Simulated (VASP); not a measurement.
# Ca3GeN (P4/mmm) in VASP: single point with r2SCAN

Aim: the single point of Ca3GeN with r2SCAN.

Program: VASP 6.6.1. These are calculated values, not measurements. Logs are shortened: lines on timing, memory, paths and dates and some standing lists are left out, and cuts for length are marked.

**1. The cell of the first run**

Symmetry: P4/mmm, No. 123, tetragonal system. Conventional cell: a = 4.733 Å, b = 4.733 Å, c = 5.080 Å, α = 90.00°, β = 90.00°, γ = 90.00°. Ca (site symmetry mmm) has 2 N at 2.37 Å within 3.1 Å. Within 3.5 Å of Ca (site symmetry 4/mmm) lie 2 N at 2.54 Å and 4 Ge at 3.35 Å and 8 Ca at 3.47 Å. Ge (site symmetry 4/mmm) has 12 Ca at 3.35 to 3.47 Å and 8 N at 4.20 Å within 4.4 Å. Within 3.1 Å of N (site symmetry 4/mmm) lie 6 Ca at 2.37 to 2.54 Å.

**2. Single point, r2SCAN (uniaxial strain along c: +6.0 %, then relaxed in part)**

POSCAR reads:

```
Ca3GeN
1.0
    4.7334311362      0.0000000000      0.0000000000
    0.0000000000      4.7334311362      0.0000000000
    0.0000000000      0.0000000000      5.0796749849
Ca Ge N
3 1 1
Direct
    0.0000000000      0.5000000000      0.5000000000
    0.5000000000      0.0000000000      0.5000000000
    0.5000000000      0.5000000000      0.0000000000
    0.0000000000      0.0000000000      0.0000000000
    0.5000000000      0.5000000000      0.5000000000
```

INCAR.step1 reads:

```
SYSTEM = Ca3GeN
ALGO = Normal
EDIFF = 1E-4
ENCUT = 520
GGA = PE
ISMEAR = 0
LASPH = .True.
LCHARG = .False.
LREAL = .False.
LWAVE = .True.
NBANDS = 32
NELM = 100
PREC = Accurate
SIGMA = 0.1
```

INCAR.step2 reads:

```
SYSTEM = Ca3GeN
ALGO = Normal
EDIFF = 1E-6
ENCUT = 520
ISIF = 2
ISMEAR = 0
ISTART = 1
LASPH = .True.
LCHARG = .True.
LELF = .True.
LMIXTAU = .True.
LREAL = .False.
LVHAR = .True.
LWAVE = .False.
METAGGA = R2SCAN
NBANDS = 32
NELM = 100
PREC = Accurate
SIGMA = 0.1
```

KPOINTS reads:

```
k-points
0
Gamma
  8 8 8
  0 0 0
```

Potentials or basis: VASP PAW PBE potentials, release 64 (Ca_sv, Ge_d, N).

Launch:

```
$ cat potpaw_PBE.64/Ca_sv/POTCAR potpaw_PBE.64/Ge_d/POTCAR potpaw_PBE.64/N/POTCAR > POTCAR
$ cp INCAR.step1 INCAR
$ mpirun -np 1 vasp_std > vasp.out
$ cp INCAR.step2 INCAR
$ mpirun -np 1 vasp_std > vasp.out
```

OUTCAR:

```text
SYSTEM = Ca3GeN
   EDIFF = 1E-6
   ENCUT = 520
   ISIF = 2
   ISMEAR = 0
   ISTART = 1
   LASPH = .True.
   LREAL = .False.
   METAGGA = R2SCAN
   NELM = 100
   PREC = Accurate

 ion  position               nearest neighbor table
   1  0.000  0.500  0.500-   5 2.37   5 2.37
   2  0.500  0.000  0.500-   5 2.37   5 2.37
   3  0.500  0.500  0.000-
   4  0.000  0.000  0.000-
   5  0.500  0.500  0.500-   1 2.37   2 2.37   2 2.37   1 2.37

  LATTYP: Found a simple tetragonal cell.
 ALAT       =     4.7334311362
 C/A-ratio  =     1.0731485974

  Lattice vectors:

 A1 = (   4.7334311362,   0.0000000000,   0.0000000000)
 A2 = (   0.0000000000,   4.7334311362,   0.0000000000)
 A3 = (   0.0000000000,   0.0000000000,   5.0796749849)

Analysis of symmetry for initial positions (statically):
=====================================================================
 Subroutine PRICEL returns:
 Original cell was already a primitive cell.

 Routine SETGRP: Setting up the symmetry group for a
 simple tetragonal supercell.

 Subroutine GETGRP returns: Found 16 space group operations
 (whereof 16 operations were pure point group operations)
 out of a pool of 16 trial point group operations.

The static configuration has the point symmetry D_4h.

Analysis of symmetry for dynamics (positions and initial velocities):
=====================================================================
 Subroutine PRICEL returns:
 Original cell was already a primitive cell.

 Routine SETGRP: Setting up the symmetry group for a
 simple tetragonal supercell.

 Subroutine GETGRP returns: Found 16 space group operations
 (whereof 16 operations were pure point group operations)
 out of a pool of 16 trial point group operations.

The dynamic configuration has the point symmetry D_4h.

 Subroutine INISYM returns: Found 16 space group operations
 (whereof 16 operations are pure point group operations),
 and found     1 'primitive' translations

----------------------------------------------------------------------------------------

                                     Primitive cell

  volume of cell :     113.8120

  direct lattice vectors                    reciprocal lattice vectors
     4.733431136  0.000000000  0.000000000     0.211263240  0.000000000  0.000000000
     0.000000000  4.733431136  0.000000000     0.000000000  0.211263240  0.000000000
     0.000000000  0.000000000  5.079674985     0.000000000  0.000000000  0.196862989

  length of vectors
     4.733431136  4.733431136  5.079674985     0.211263240  0.211263240  0.196862989

  position of ions in fractional coordinates (direct lattice)
     0.000000000  0.500000000  0.500000000
     0.500000000  0.000000000  0.500000000
     0.500000000  0.500000000  0.000000000
     0.000000000  0.000000000  0.000000000
     0.500000000  0.500000000  0.500000000

  ion indices of the primitive-cell ions
   primitive index   ion index
                 1           1
                 2           2
                 3           3
                 4           4
                 5           5

----------------------------------------------------------------------------------------

 KPOINTS: k-points

Automatic generation of k-mesh.
 Grid dimensions read from file:
 generate k-points for:    8    8    8

 Generating k-lattice:

  Cartesian coordinates                     Fractional coordinates (reciprocal lattice)
     0.026407905  0.000000000  0.000000000     0.125000000  0.000000000  0.000000000
     0.000000000  0.026407905  0.000000000     0.000000000  0.125000000  0.000000000
     0.000000000  0.000000000  0.024607874     0.000000000  0.000000000  0.125000000

  Length of vectors
     0.026407905  0.026407905  0.024607874

  Shift w.r.t. Gamma in fractional coordinates (k-lattice)
     0.000000000  0.000000000  0.000000000

 Subroutine IBZKPT returns following result:
 ===========================================

 Found     75 irreducible k-points:

 Following reciprocal coordinates:
            Coordinates               Weight
  0.000000  0.000000  0.000000      1.000000
  0.125000  0.000000  0.000000      4.000000
  0.250000  0.000000  0.000000      4.000000
  0.375000  0.000000  0.000000      4.000000
  0.500000  0.000000  0.000000      2.000000
  0.125000  0.125000  0.000000      4.000000
[... 16 lines left out ...]
  0.375000  0.125000  0.125000     16.000000
  0.500000  0.125000  0.125000      8.000000
 [... further k-points ...]
   k-points           NKPTS =     75   k-points in BZ     NKDIM =     75   number of bands    NBANDS=     32
   number of dos      NEDOS =    301   number of ions     NIONS =      5
   total plane-waves  NPLWV =  51840
   dimension x,y,z NGX =    36 NGY =   36 NGZ =   40
   dimension x,y,z NGXF=    72 NGYF=   72 NGZF=   80
   ions per type =               3   1   1
   NGX,Y,Z   is equivalent  to a cutoff of  12.64, 12.64, 13.09 a.u.
   NGXF,Y,Z  is equivalent  to a cutoff of  25.29, 25.29, 26.18 a.u.
 SYSTEM =  Ca3GeN
   PREC   = accura    normal or accurate (medium, high low for compatibility)
   ISTART =      1    job   : 0-new  1-cont  2-samecut
   ICHARG =      0    charge: 1-file 2-atom 10-const
   ISPIN  =      1    spin polarized calculation?
   LNONCOLLINEAR =      F non collinear calculations
   LSORBIT =      F    spin-orbit coupling
   LASPH  =      T    aspherical Exc in radial PAW
   ENCUT  =  520.0 eV  38.22 Ry    6.18 a.u.   8.80  8.80  9.44*2*pi/ulx,y,z
   NELM   =    100;   NELMIN=  2; NELMDL=  0     # of ELM steps
   EDIFF  = 0.1E-05   stopping-criterion for ELM
   LREAL  =      F    real-space projection
   EDIFFG = 0.1E-04   stopping-criterion for IOM
   NSW    =      0    number of steps for IOM
   IBRION =     -1    ionic relax: 0-MD 1-quasi-New 2-CG
   NFREE  =      0    steps in history (QN), initial steepest desc. (CG)
   ISIF   =      2    stress and relaxation
   ISYM   =      2    0-nonsym 1-usesym 2-fastsym
   POTIM  = 0.5000    time-step for ionic-motion
   TEBEG  =    0.0;   TEEND  =   0.0 temperature during run
   PSTRESS=    0.0 pullay stress
   NELECT =      49.0000    total number of electrons
   NUPDOWN=      -1.0000    fix difference up-down
   EMIN   =  10.00;   EMAX   =-10.00  energy-range for DOS
   EFERMI =   0.00;   METHOD = LEGACY
   ISMEAR =     0;   SIGMA  =   0.10  broadening in eV -4-tet -1-fermi 0-gaus
   EFERMI_NEDOS =   21; number of points for ismear=-14 and -15
   IALGO  =     38    algorithm
   IMIX   =      4    mixing-type and parameters
     AMIX     =   0.40;   BMIX     =  1.00
     AMIX_MAG =   1.60;   BMIX_MAG =  1.00
  volume/ion in A,a.u.               =      22.76       153.61
  Fermi-wavevector in a.u.,A,eV,Ry     =   1.236168  2.336019 20.791218  1.528111
  Thomas-Fermi vector in A             =   2.370788
   LORBIT       =      0    0 simple, 1 ext, 2 COOP (PROOUT), +10 PAW based schemes
   METAGGA = R2SCAN    functional components
   LHFCALC =     F    Hartree Fock is set to
   AEXX    =    0.0000 exact exchange contribution
   IVDW    =     0    specifies the selected vdW correction
   LEPSILON=     F    determine dielectric tensor
   LRPA    =     F    only Hartree local field effects (RPA)
 non-spin polarized calculation
 Gauss-broadening in eV      SIGMA  =   0.10
  energy-cutoff  :      520.00
  volume of cell :      113.81
 maximum number of plane-waves:      3104
 NGX is ok and might be reduce to    36
   NGX = 17   NGY = 17   NGZ = 19

 number of electron      48.9999996 magnetization

 Free energy of the ion-electron system (eV)
  ---------------------------------------------------
  ext. energy  EPLUGINS =         0.00000000
  ---------------------------------------------------
  free energy    TOTEN  =       -48.33743303 eV

  energy without entropy =      -48.31984976  energy(sigma->0) =      -48.32864140

 E-fermi :   2.8878     XC(G=0):  -9.9848

 val. band max:        2.8859021589   @ k =   0.2500   0.0000   0.1250
 cond. band min:       2.8923033064   @ k =   0.2500   0.1250   0.2500
 fundamental gap:      0.0064011475
 Fermi energy:         2.8878078141

 k-point     1 :       0.0000    0.0000    0.0000
  band No.  band energies     occupation
      1     -38.9410      2.00000
      2     -38.5686      2.00000
      3     -38.5008      2.00000
      4     -20.9005      2.00000
      5     -20.8956      2.00000
      6     -20.8666      2.00000
[... 24 lines left out ...]
     31       5.7194      0.00000
     32       7.9435      0.00000

 k-point     2 :       0.1250    0.0000    0.0000
  band No.  band energies     occupation
      1     -38.9407      2.00000
      2     -38.5661      2.00000
      3     -38.5034      2.00000
      4     -20.9009      2.00000
      5     -20.8956      2.00000
      6     -20.8668      2.00000
[... 24 lines left out ...]
     31       6.3646      0.00000
     32       8.0648      0.00000

 k-point     3 :       0.2500    0.0000    0.0000
  band No.  band energies     occupation
      1     -38.9401      2.00000
      2     -38.5589      2.00000
      3     -38.5108      2.00000
      4     -20.9017      2.00000
      5     -20.8954      2.00000
      6     -20.8673      2.00000
[... 24 lines left out ...]
     31       7.3147      0.00000
     32       7.8846      0.00000

 k-point     4 :       0.3750    0.0000    0.0000
  band No.  band energies     occupation
      1     -38.9395      2.00000
      2     -38.5480      2.00000
      3     -38.5219      2.00000
      4     -20.9025      2.00000
      5     -20.8952      2.00000
      6     -20.8678      2.00000
[... 24 lines left out ...]
     31       7.4822      0.00000
     32       7.4826      0.00000

 k-point     5 :       0.5000    0.0000    0.0000
  band No.  band energies     occupation
      1     -38.9392      2.00000
      2     -38.5354      2.00000
      3     -38.5346      2.00000
      4     -20.9028      2.00000
      5     -20.8951      2.00000
      6     -20.8680      2.00000
[... 584 lines left out ...]
     31       7.0521      0.00000
     32       8.1295      0.00000

 k-point    22 :       0.2500    0.1250    0.1250
  band No.  band energies     occupation
      1     -38.9396      2.00000
      2     -38.5573      2.00000
      3     -38.5127      2.00000
      4     -20.9017      2.00000
      5     -20.8953      2.00000
      6     -20.8673      2.00000
[... 24 lines left out ...]
     31       7.3353      0.00000
     32       8.2039      0.00000

 k-point    23 :       0.3750    0.1250    0.1250
  band No.  band energies     occupation
      1     -38.9390      2.00000
      2     -38.5471      2.00000
      3     -38.5229      2.00000
      4     -20.9023      2.00000
      5     -20.8951      2.00000
      6     -20.8676      2.00000
[... 24 lines left out ...]
     31       7.4256      0.00000
     32       8.1582      0.00000

 k-point    24 :       0.5000    0.1250    0.1250
  band No.  band energies     occupation
      1     -38.9388      2.00000
      2     -38.5353      2.00000
      3     -38.5348      2.00000
      4     -20.9025      2.00000
      5     -20.8950      2.00000
      6     -20.8678      2.00000
[... 24 lines left out ...]
     31       7.7421      0.00000
     32       7.9706      0.00000

 [... further k-points ...]

------------------------ aborting loop because EDIFF is reached ----------------------------------------

  FORCE on cell =-STRESS in cart. coord.  units (eV):
  Direction    XX          YY          ZZ          XY          YZ          ZX
  --------------------------------------------------------------------------------------
  -------------------------------------------------------------------------------------
  Total        0.3036224      0.3036224     -3.1554646      0.0000000      0.0000000      0.0000000
  in kB        4.2742145      4.2742145    -44.4207451      0.0000000      0.0000000      0.0000000
  external PRESSURE =     -11.9574387 kB  Pullay stress =       0.0000000 kB

 VOLUME and BASIS-vectors are now :
 -----------------------------------------------------------------------------
  energy-cutoff  :      520.00
  volume of cell :      113.81
      direct lattice vectors                 reciprocal lattice vectors
     4.733431136  0.000000000  0.000000000     0.211263240  0.000000000  0.000000000
     0.000000000  4.733431136  0.000000000     0.000000000  0.211263240  0.000000000
     0.000000000  0.000000000  5.079674985     0.000000000  0.000000000  0.196862989

 POSITION                                       TOTAL-FORCE (eV/Angst)
 -----------------------------------------------------------------------------------
      0.00000      2.36672      2.53984         0.000000      0.000000      0.000000
      2.36672      0.00000      2.53984         0.000000      0.000000      0.000000
      2.36672      2.36672      0.00000         0.000000      0.000000      0.000000
      0.00000      0.00000      0.00000         0.000000      0.000000      0.000000
      2.36672      2.36672      2.53984         0.000000      0.000000      0.000000
 -----------------------------------------------------------------------------------
    total drift:                                0.000000      0.000000      0.000000

  FREE ENERGIE OF THE ION-ELECTRON SYSTEM (eV)
  ---------------------------------------------------
  free  energy   TOTEN  =       -48.3374330337 eV

  energy  without entropy=      -48.3198497587  energy(sigma->0) =      -48.32864140
```

Run time: 7 min. Hardware: 1 thread of Intel Xeon Platinum 8488C (Sapphire Rapids), shared host; peak memory 0.41 GiB.

Results:

```
Free energy            : -48.3374 eV
Pressure               : -1.2 GPa
Band gap on the k mesh : zero (an odd number of electrons rules out a gap without spin polarisation)
```

Stress tensor (GPa, compression positive):
```
 0.43  0.00  0.00
 0.00  0.43  0.00
 0.00  0.00 -4.44
```

Levels at points of the mesh, in eV from the Fermi level:
```csv
k point,band 22,band 23,band 24,band 25,band 26,band 27,band 28,band 29
"(0.00, 0.00, 0.00)",-0.61,0.84,1.10,1.10,1.30,1.52,2.49,2.49
"(0.50, 0.00, 0.00)",-1.07,-0.69,-0.23,0.11,2.49,3.13,3.44,4.32
"(0.50, 0.50, 0.00)",-1.32,-0.84,-0.84,-0.29,3.52,3.52,3.59,4.10
"(0.00, 0.00, 0.50)",-0.59,-0.59,0.17,0.17,2.40,3.13,3.69,3.76
"(0.50, 0.00, 0.50)",-0.86,-0.80,-0.73,-0.03,3.30,3.83,3.94,4.01
"(0.50, 0.50, 0.50)",-2.32,-0.86,-0.86,-0.67,2.91,2.91,3.50,4.43
```

Caveat: the cell differs from its parent crystal (uniaxial strain along c: +6.0 %, then relaxed in part); the PAW data sets were made with another functional, which shifts forces and pressure a little.
